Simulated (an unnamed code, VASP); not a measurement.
## NaH in two plane-wave programs

Wanted: the spread between two codes on one cell, functional and k mesh.

Method: plane waves, with VASP 6.6.1 beside it; single point at PBE, dielectric response at PBE and single point at LDA, in the unnamed code.

## Step 1: Set-up

It takes space group Fm-3m (No. 225, cubic). The conventional cell has a = 4.880 Å, b = 4.880 Å, c = 4.880 Å, α = 90.00°, β = 90.00°, γ = 90.00°. Nearest to Na lie 6 H at 2.44 Å. Nearest to H lie 6 Na at 2.44 Å. Farther neighbours are not listed.

As a file:

```xyz
2
Lattice="0.0000 2.4400 2.4400 2.4400 0.0000 2.4400 2.4400 2.4400 0.0000" Properties=species:S:1:pos:R:3 pbc="T T T"
Na    0.0000    0.0000    0.0000
H     2.4400    2.4400    2.4400
```

## Step 2: VASP: single point, PBE

A single point gives forces, pressure and levels at one fixed geometry, so differences don't come from the geometry; what else differs is listed under the comparison.

Lines of VASP's logs that name or quote its potential files are left out.

INCAR

```
SYSTEM = NaH
PREC = Accurate
ENCUT = 400
EDIFF = 1E-07
NELM = 100
ISMEAR = 0
SIGMA = 0.05
LREAL = .FALSE.
ALGO = Normal
GGA = PE
NBANDS = 10
LORBIT = 11
LWAVE = .FALSE.
LCHARG = .FALSE.
KPAR = 4
```

POSCAR

```
NaH
1.0
    0.0000000000      2.4400000000      2.4400000000
    2.4400000000      0.0000000000      2.4400000000
    2.4400000000      2.4400000000      0.0000000000
Na H
1 1
Direct
    0.0000000000      0.0000000000      0.0000000000
    0.5000000000      0.5000000000      0.5000000000
```

KPOINTS

```
Automatic mesh
0
Gamma
8 8 8
0 0 0
```

Potentials, in the order of the species: Na_pv and H (PBE family, release 64).

Started as:

```sh
$ mpirun -np 4 vasp_std
```

Numbers of over 12 decimals in the logs are rounded to 6 here.

The program printed:

```text
[banner, memory and clock lines left out]
running    4 mpi-ranks, on    1 nodes
 distrk:  each k-point on    1 cores,    4 groups
 distr:  one band on    1 cores,    1 groups

 POSCAR found type information on POSCAR NaH
 POSCAR found :  2 types and       2 ions
 LDA part: xc-table for (Slater+PW92), standard interpolation
 POSCAR, INCAR and KPOINTS ok, starting setup
 FFT: planning ... GRIDC
 FFT: planning ... GRID_SOFT
 FFT: planning ... GRID
 WAVECAR not read
 entering main loop
       N       E                     dE             d eps       ncg     rms          rms(c)
DAV:   1     0.257350135256E+02    0.25735E+02   -0.41495E+03   592   0.669E+02
DAV:   2    -0.470452412914E+01   -0.30440E+02   -0.30215E+02   596   0.160E+02
DAV:   3    -0.549999713147E+01   -0.79547E+00   -0.79459E+00   706   0.281E+01
DAV:   4    -0.550501695500E+01   -0.50198E-02   -0.50194E-02   678   0.212E+00
DAV:   5    -0.550506884827E+01   -0.51893E-04   -0.51892E-04   642   0.228E-01    0.315E+00
DAV:   6    -0.516887076787E+01    0.33620E+00   -0.34000E-01   672   0.297E+00    0.145E+00
DAV:   7    -0.507909168503E+01    0.89779E-01   -0.32649E-01   628   0.227E+00    0.353E-01
DAV:   8    -0.508391864408E+01   -0.48270E-02   -0.10423E-02   624   0.103E+00    0.657E-02
DAV:   9    -0.508388927960E+01    0.29364E-04   -0.11450E-03   684   0.376E-01    0.219E-02
DAV:  10    -0.508387639014E+01    0.12889E-04   -0.57706E-05   660   0.516E-02    0.433E-03
DAV:  11    -0.508387949584E+01   -0.31057E-05   -0.67201E-06   646   0.119E-02    0.347E-03
DAV:  12    -0.508387951962E+01   -0.23787E-07   -0.34519E-07   650   0.338E-03
   1 F= -.50838795E+01 E0= -.50838795E+01  d E =-.624535E-11
```

From OUTCAR (step 2):

```text
ion  position               nearest neighbor table
   1  0.000  0.000  0.000-
   2  0.500  0.500  0.500-

  LATTYP: Found a face centered cubic cell.
 ALAT       =     4.8800000000

 Subroutine GETGRP returns: Found 48 space group operations
 (whereof 48 operations were pure point group operations)

The static configuration has the point symmetry O_h .

 Found     29 irreducible k-points:

   k-points           NKPTS =     29   k-points in BZ     NKDIM =     29   number of bands    NBANDS=     10

   dimension x,y,z NGX =    24 NGY =   24 NGZ =   24
   dimension x,y,z NGXF=    48 NGYF=   48 NGZF=   48

   ENCUT  =  400.0 eV  29.40 Ry    5.42 a.u.   5.63  5.63  5.63*2*pi/ulx,y,z

   NELECT =       8.0000    total number of electrons

 k-points in reciprocal lattice and weights: Automatic mesh
   0.00000000  0.00000000  0.00000000       0.002
   0.12500000  0.00000000  0.00000000       0.016
   0.25000000  0.00000000  0.00000000       0.016
   0.37500000  0.00000000  0.00000000       0.016
   0.50000000  0.00000000  0.00000000       0.008
   0.12500000  0.12500000  0.00000000       0.012
   0.25000000  0.12500000  0.00000000       0.047
   0.37500000  0.12500000  0.00000000       0.047
   0.50000000  0.12500000  0.00000000       0.047
[...]
-0.37500000  0.50000000  0.12500000       0.023
  -0.25000000  0.50000000  0.25000000       0.012

 average (electrostatic) potential at core
       1 -49.1937       2 -34.2994

 E-fermi :  -0.9919

 k-point     1 :       0.0000    0.0000    0.0000
  band No.  band energies     occupation
      1     -23.3561      2.00000
      2     -23.3561      2.00000
      3     -23.3561      2.00000
      4      -4.7413      2.00000
      5       8.9602      0.00000
      6      14.1771      0.00000
      7      14.1771      0.00000
      8      14.1771      0.00000
      9      14.9687      0.00000
    ...

 k-point     2 :       0.1250    0.0000    0.0000
  band No.  band energies     occupation
      1     -23.3686      2.00000
      2     -23.3576      2.00000
      3     -23.3576      2.00000
      4      -4.4795      2.00000
      5       8.1168      0.00000
      6      11.5863      0.00000
      7      13.3590      0.00000
      8      13.3590      0.00000
      9      15.9807      0.00000
    ...

 k-point     3 :       0.2500    0.0000    0.0000
  band No.  band energies     occupation
      1     -23.3985      2.00000
      2     -23.3612      2.00000
      3     -23.3612      2.00000
      4      -3.7347      2.00000
      5       5.8833      0.00000
      6      10.1198      0.00000
      7      12.5899      0.00000
      8      12.5900      0.00000
      9      15.9431      0.00000
    ...

  Total       -0.2018654     -0.2018654     -0.2018654      0.0000000     -0.0000000      0.0000000
  in kB      -11.1319963    -11.1319963    -11.1319963      0.0000000     -0.0000000      0.0000000
  external PRESSURE =     -11.1319963 kB  Pullay stress =       0.0000000 kB

  energy-cutoff  :      400.00
  volume of cell :       29.05
      direct lattice vectors                 reciprocal lattice vectors
     0.000000000  2.440000000  2.440000000    -0.204918033  0.204918033  0.204918033
     2.440000000  0.000000000  2.440000000     0.204918033 -0.204918033  0.204918033
     2.440000000  2.440000000  0.000000000     0.204918033  0.204918033 -0.204918033

 POSITION                                       TOTAL-FORCE (eV/Angst)
 -----------------------------------------------------------------------------------
      0.00000      0.00000      0.00000         0.000000      0.000000      0.000000
      2.44000      2.44000      2.44000        -0.000000     -0.000000     -0.000000
 -----------------------------------------------------------------------------------
    total drift:                                0.000000     -0.000000     -0.000000

  FREE ENERGIE OF THE ION-ELECTRON SYSTEM (eV)
  ---------------------------------------------------
  free  energy   TOTEN  =        -5.0838795196 eV

  energy  without entropy=       -5.0838795196  energy(sigma->0) =       -5.08387952

 total charge
# of ion       s       p       d       tot
------------------------------------------
    1        0.058   5.985   0.000   6.043
    2        0.513   0.000   0.000   0.513
--------------------------------------------------
tot          0.571   5.985   0.000   6.557

[... 3 further parts left out ...]
```

The run ends at a pressure of -1.11 GPa.

## Step 3: unnamed code: single point, PBE

The unnamed code runs on its default PAW (the set named soft_2) files.

The same cell, functional, mesh and smearing now go to the unnamed code, which takes its cutoff from its data sets.

input.yaml

```yaml
crystal:
  lattice:
    - [0.0, 2.44, 2.44]
    - [2.44, 0.0, 2.44]
    - [2.44, 2.44, 0.0]
  atoms:
    - { symbol: Na, position: [0.0, 0.0, 0.0] }
    - { symbol: H, position: [0.5, 0.5, 0.5] }
hamiltonian:
  xc: pbe
  pseudopotentials: { kind: paw }
kpoints:
  mp_grid: { grid: [8, 8, 8] }
scf:
  occupations: { method: gaussian, width: 0.05 }
  n_extra_bands: 4
output:
  forces: true
  stress: true
  eigenvalues: true
```

Started as:

```sh
$ dft run input.yaml --threads 2 --pin off --max-ram 4608MiB --backend cpu --events-out ev --progress --plain --runs-dir out
```

The program printed:

```text
scf.n_extra_bands = 4 over 5 filled bands (N_el = 10.0): the run solves 9 bands
Engine: dft, aarch64-unknown-linux-gnu
Pseudopotentials: kind: paw
Pseudopotential: Na, paw, valence charge 9, recommended cutoff 420 eV (normal), Na.paw
Pseudopotential: H, paw, valence charge 1, recommended cutoff 420 eV (normal), H.paw
Functional definition: PBE
  parameter kappa = 0.804
  parameter beta = 0.066725
  exchange = pbe_x(kappa = kappa, mu = beta*pi^2/3)
  correlation = pbe_c(beta = beta)
Crystal: 2 atoms, lattice volume = 29.054 Å³
Basis set: ecut = 420 eV, 537 PW (Γ), exchange–correlation on 48×48×48 points (8 copies of the dense FFT grid, shifted against one another)
Bands: 9, of which v1, the nominal top of the filled ones, is band 5 counted from 1 (4 counted from 0)
Symmetry: 48 space group operations
Space group: Fm-3m (ITA 225), of the structure as read, at distance tolerance 3.1e-5 Å
k-points: 29 of 512
Non-local potential: Na, projectors of the file, l = 0: 3, l = 1: 2, l = 2: 1
Non-local potential: H, projectors of the file, l = 0: 2, l = 1: 1
PAW form: soft (Blöchl's): semilocal exchange-correlation on the pseudo side does not see the compensation charge
PAW one-centre angular grid: Na, 110 points (default); XC on 64 Gauss nodes
PAW one-centre angular grid: H, 110 points (default); XC on 64 Gauss nodes
Initial density: superposition of atomic densities (neutral atoms: chi_scale 0, normalization atom), corrected by the library's trained network
Initial wavefunctions: pseudopotential atomic-orbital guess
Functional: x = pbe(κ = 0.804, μ = 0.219515), c = pbe(β = 0.066725)
SCF iter   1: F=—  HF=-1502.678922 eV  |F-HF|=—  |Δ(HF+E_count)|=         —  Δρ=4.41e-4  dr2=3.99e-5  ethr=1.77e-3  ⟨swp⟩=5.1  Hψ=1704  notcnv=0
preconditioner: auto → none  [insulator: Δε(μ)=3.703 eV  Ē_g=10.924 eV  σ=0.050 eV  W_gap=1.00  n_scr=8 (ndim 8)  ℏωp=9.7 eV  f_vac=0.000  D(μ)=0.00/eV (n_scr^D=0)  ε∞_Penn≈1.8]
SCF iter   2: F=—  HF=-1502.678745 eV  |F-HF|=—  |Δ(HF+E_count)|=   1.77e-4  Δρ=3.38e-4  dr2=2.52e-5  ethr=3.99e-7  ⟨swp⟩=2.4  Hψ=651  notcnv=0
SCF iter   3: F=—  HF=-1502.678770 eV  |F-HF|=—  |Δ(HF+E_count)|=   2.54e-5  Δρ=7.42e-5  dr2=6.47e-7  ethr=2.52e-7  ⟨swp⟩=2.2  Hψ=305  notcnv=0
iter 4 did not close the SCF: its close was put off for the readings that it lacked (scf_convergence_deferred on its scf_iter line)
SCF iter   4: F=-1502.678773 eV  HF=-1502.678773 eV  |F-HF|=3.44e-7  |Δ(HF+E_count)|=   2.67e-6  Δρ=2.68e-5  dr2=9.31e-8  ethr=6.47e-9  ⟨swp⟩=2.6  Hψ=354  notcnv=0
iter 5 did not close the SCF: its close was put off for the readings that it lacked (scf_convergence_deferred on its scf_iter line)
SCF iter   5: F=-1502.678773 eV  HF=-1502.678773 eV  |F-HF|=7.65e-10  |Δ(HF+E_count)|=   3.84e-7  Δρ=2.75e-6  dr2=1.71e-9  ethr=9.31e-10  ⟨swp⟩=3.0  Hψ=406  notcnv=0
SCF iter   6: F=-1502.678773 eV  HF=-1502.678773 eV  |F-HF|=1.28e-10  |Δ(HF+E_count)|=  3.83e-10  Δρ=9.38e-7  dr2=2.25e-10  ethr=1.71e-11  ⟨swp⟩=1.0  Hψ=667  notcnv=0
SCF 1 converged in 6 iterations: F = -1502.678773 eV  dr2 = 2.25e-10
  greatest PAW one-centre occupation: 0.999 electrons in one spin orbital (limit 2), on the Na atom at site 0 (counted from 0), in its partial waves of l = 0
SCF converged after 6 iterations
Free energy (F): -1502.678773 eV
Harris-Foulkes:  -1502.678773 eV  (|F-HF|=1.28e-10)
Internal energy: -1502.678773 eV  (E = F + TS)
E sigma→0 (E₀):  -1502.678773 eV
Fermi energy:    2.536003 eV
--- Per-component energies (eV) ---
  E_band       = -229.076193
  E_kinetic    = 133.971566
  E_local      = -1338.351254  (includes V_loc(G=0)·N_el)
  E_nonlocal   = 116.498894
  E_hartree    = 480.475369
  E_xc         = -48.092778
  E_vxc        = -61.851517  (∫ρ·V_xc dr)
  E_paw        = -263.560128  (= ΣΔE_a)
  E_vpaw       = -40.293356  (= ΣTr[D̂ρ^β])
  E_aug_tail   = -0.001215  (compensation charges beyond the density's cutoff)
  E_ewald      = -583.619228
  E_smearing   = -0.000000  (= −TS)
  E_closure    = 0.000000  (closes the sum)
  Σ components = -1502.678773   (vs F -1502.678773, Δ=0.00e0)
--- Forces (eV/Å), atoms counted from 1 ---
  atom   1  Na    -0.00000000     0.00000000    -0.00000000
  atom   2  H      0.00000000    -0.00000000     0.00000000
  max |Σ_I F_I| component: 1.24e-30 eV/Å
--- Stress (GPa, compression-positive) ---
       -0.653056       0.000000       0.000000
        0.000000      -0.653056      -0.000000
        0.000000       0.000000      -0.653056
  P = ⅓ Tr σ = -0.6531 GPa (-6.531 kbar)
--- Band table (eV; the first three rows and the last of 29) ---
  k-point 0: bands = ["-49.5965", "-21.4787", "-21.4787", "-21.4787", "-2.8496", "10.8463", "16.0605", "16.0605", "16.0605"]
  k-point 1: bands = ["-49.5956", "-21.4912", "-21.4802", "-21.4802", "-2.5889", "10.0019", "13.4708", "15.2413", "15.2413"]
  k-point 2: bands = ["-49.5936", "-21.5212", "-21.4838", "-21.4838", "-1.8474", "7.7687", "12.0030", "14.4727", "14.4727"]
  k-point 28: bands = ["-49.5888", "-21.5308", "-21.5308", "-21.5093", "0.6790", "6.6305", "6.6305", "8.8801", "16.7030"]
```

Elapsed: 0.74 s, on 2 threads of Arm Neoverse N1, shared host; peak memory 0.25 GiB.

The column dr2 measures how far the density is from self-consistency, as an energy; F and HF (Harris–Foulkes) agree once it is small.

The run ends at a pressure of -0.65 GPa.

## Step 4: Side by side

Known differences besides the potentials themselves: the data sets hold 10 valence electrons in the unnamed code (default PAW (the set named soft_2) files) and 8 in VASP; the cutoff is 420 eV in the unnamed code and 400 eV in VASP; VASP leaves aspherical gradient terms in its spheres out (LASPH is not set), the unnamed code keeps them. Total energies have different zeros and are not compared.

The two programs side by side:

```csv
quantity,unnamed code,VASP,difference
pressure (GPa),-0.65,-1.11,+0.46
pressure without the unnamed code's Pulay correction (GPa),-0.72,-1.11,+0.40
gap on the k mesh (eV),3.714,3.707,+0.006
```

A gap on the mesh is an upper bound, since the band edges may lie between its points. The unnamed code's pressure holds a Pulay correction of 0.06 GPa; VASP's holds none.

## Step 5: unnamed code: dielectric response, PBE

The response to a field tests empty states and converges slowly with the mesh.

input.yaml, the sections that differ from step 3:

```yaml
kpoints:
  mp_grid: { grid: [12, 12, 12] }
scf:
  occupations: { method: fixed }
dielectric:
  method: response
# crystal, hamiltonian: as in step 3
# output: removed
```

The program printed:

```text
[...]
Crystal: 2 atoms, lattice volume = 29.054 Å³
Basis set: ecut = 420 eV, 537 PW (Γ), exchange–correlation on 48×48×48 points (8 copies of the dense FFT grid, shifted against one another)
Bands: 9, of which v1, the nominal top of the filled ones, is band 5 counted from 1 (4 counted from 0)
Symmetry: 48 space group operations
k-points: 163 of 1728 (irreducible under 8 space group operations, time reversal used)
[...]
Born effective charges Z* (e; rows j = field, columns β = displacement):
    site 0:
         0.98098   -0.00000    0.00000
         0.00000    0.98098    0.00000
         0.00000    0.00000    0.98098
    site 1:
        -0.98098    0.00000    0.00000
        -0.00000   -0.98098   -0.00000
         0.00000   -0.00000   -0.98098
  Z* charge neutrality: 7.794e-7 e pre-enforcement
  k-mesh period / interband length: 41.4 Å / 1.41 Å = 29.35 at k = (0.0000, 0.0000, -0.5000), direct gap 4.557 eV — 14 or more, which is no proof of convergence
[key lines of the parts left out:]
SCF converged after 8 iterations
Free energy (F): -1502.678795 eV
Fermi energy:    0.679033 eV
```

Run time: 8.6 s. Hardware: 2 threads; peak memory 0.34 GiB.

## Step 6: VASP: dielectric response, PBE

The same cell, functional and mesh now go to VASP, with its own data sets and cutoff.

INCAR

```
SYSTEM = NaH
PREC = Accurate
ENCUT = 400
EDIFF = 1E-08
NELM = 100
ISMEAR = 0
SIGMA = 0.01
LREAL = .FALSE.
ALGO = Normal
GGA = PE
NBANDS = 10
LWAVE = .FALSE.
LCHARG = .FALSE.
KPAR = 4
LEPSILON = .TRUE.
```

POSCAR is that of step 2.

KPOINTS

```
Automatic mesh
0
Gamma
12 12 12
0 0 0
```

Started as:

```sh
$ mpirun -np 4 vasp_std
```

The program printed:

```text
[... set-up lines as in an earlier step ...]
 entering main loop
       N       E                     dE             d eps       ncg     rms          rms(c)
DAV:   1     0.253155779312E+02    0.25316E+02   -0.41571E+03  1448   0.672E+02
DAV:   2    -0.464394458475E+01   -0.29960E+02   -0.29611E+02  1492   0.157E+02
DAV:   3    -0.549970632780E+01   -0.85576E+00   -0.85499E+00  1756   0.285E+01
DAV:   4    -0.550507661307E+01   -0.53703E-02   -0.53698E-02  1632   0.222E+00
[...]
DAV:  13    -0.508392784092E+01   -0.46128E-07   -0.87740E-09  1636   0.638E-04    0.130E-04
DAV:  14    -0.508392786828E+01   -0.27353E-07   -0.30900E-10   828   0.102E-04    0.131E-05
DAV:  15    -0.508392786863E+01   -0.34856E-09   -0.50944E-11   774   0.457E-05
   1 F= -.50839279E+01 E0= -.50839279E+01  d E =-.114834E-22
 Linear response reoptimize wavefunctions to high precision
DAV:   1    -0.508392786825E+01    0.37721E-09   -0.44837E-12   812   0.213E-05
DAV:   2    -0.508392786823E+01    0.13642E-10   -0.58489E-13   772   0.674E-06
 Linear response G [H, r] |phi>, progress :
  Direction:   1
[...]
RMM:   9    -0.198278317376E+00    0.59184E-05   -0.10068E-09  6180   0.232E-04    0.496E-05
RMM:  10    -0.198275454693E+00    0.28627E-05   -0.11514E-10  4827   0.577E-05    0.218E-06
 change of polarisation eV/A/(eV/A) component  2 :    -0.066     0.340     0.000
 dielectric tensor                  component  2 :    -0.410     3.115     0.002
 Linear response to external field, progress :
  Direction:   3
       N       E                     dE             d eps       ncg     rms          rms(c)
RMM:   1    -0.170127172818E+00   -0.17013E+00   -0.32003E-01  3961   0.307E+00
RMM:   2    -0.173319396607E+00   -0.31922E-02   -0.36533E-03  6255   0.415E-01    0.516E-01
RMM:   3    -0.174153953836E+00   -0.83456E-03   -0.14322E-03  5984   0.196E-01    0.316E-01
RMM:   4    -0.195491225283E+00   -0.21337E-01   -0.40930E-03  5862   0.339E-01    0.335E-02
[...]
RMM:   8    -0.198284243362E+00   -0.45109E-04   -0.14228E-08  6247   0.820E-04    0.135E-04
RMM:   9    -0.198278291128E+00    0.59522E-05   -0.10891E-09  6185   0.233E-04    0.493E-05
RMM:  10    -0.198275438568E+00    0.28526E-05   -0.27299E-10  4831   0.582E-05    0.219E-06
 change of polarisation eV/A/(eV/A) component  3 :    -0.007    -0.037     0.340
 dielectric tensor                  component  3 :    -0.045    -0.231     3.115
 Born effective charges drift removed
```

From OUTCAR (step 6):

```text
  Total       -0.2023179     -0.2023179     -0.2023179     -0.0000000      0.0000000     -0.0000000
  in kB      -11.1569505    -11.1569505    -11.1569505     -0.0000000      0.0000000     -0.0000000
  external PRESSURE =     -11.1569505 kB  Pullay stress =       0.0000000 kB

 POSITION                                       TOTAL-FORCE (eV/Angst)
 -----------------------------------------------------------------------------------
      0.00000      0.00000      0.00000        -0.000000     -0.000000     -0.000000
      2.44000      2.44000      2.44000         0.000000      0.000000      0.000000
 -----------------------------------------------------------------------------------
    total drift:                                0.000000     -0.000000     -0.000000

 MACROSCOPIC STATIC DIELECTRIC TENSOR (including local field effects in DFT)
 ------------------------------------------------------
           3.115021     0.000000     0.000000
           0.000000     3.115021     0.000000
          -0.000000     0.000000     3.115021
 ------------------------------------------------------

[... 1 part as in an earlier step ...]

[... 1 further part left out ...]
```

Energies printed during the response cycles are not total energies of the cell.

(Continued in part 2 of 2.)

[Lines on the potential files, build, host, timing and source positions are cut from VASP's logs without a mark.]

[Logs are printed without paths, hosts, clocks, repeated set-up lines and the standing remarks that a program may print on its own settings, such as how far it seeks lower states.]

[Hosts, paths, dates, database ids (printed as entryN), source tags and the programs' standing remarks are cut or masked in the printed files.]
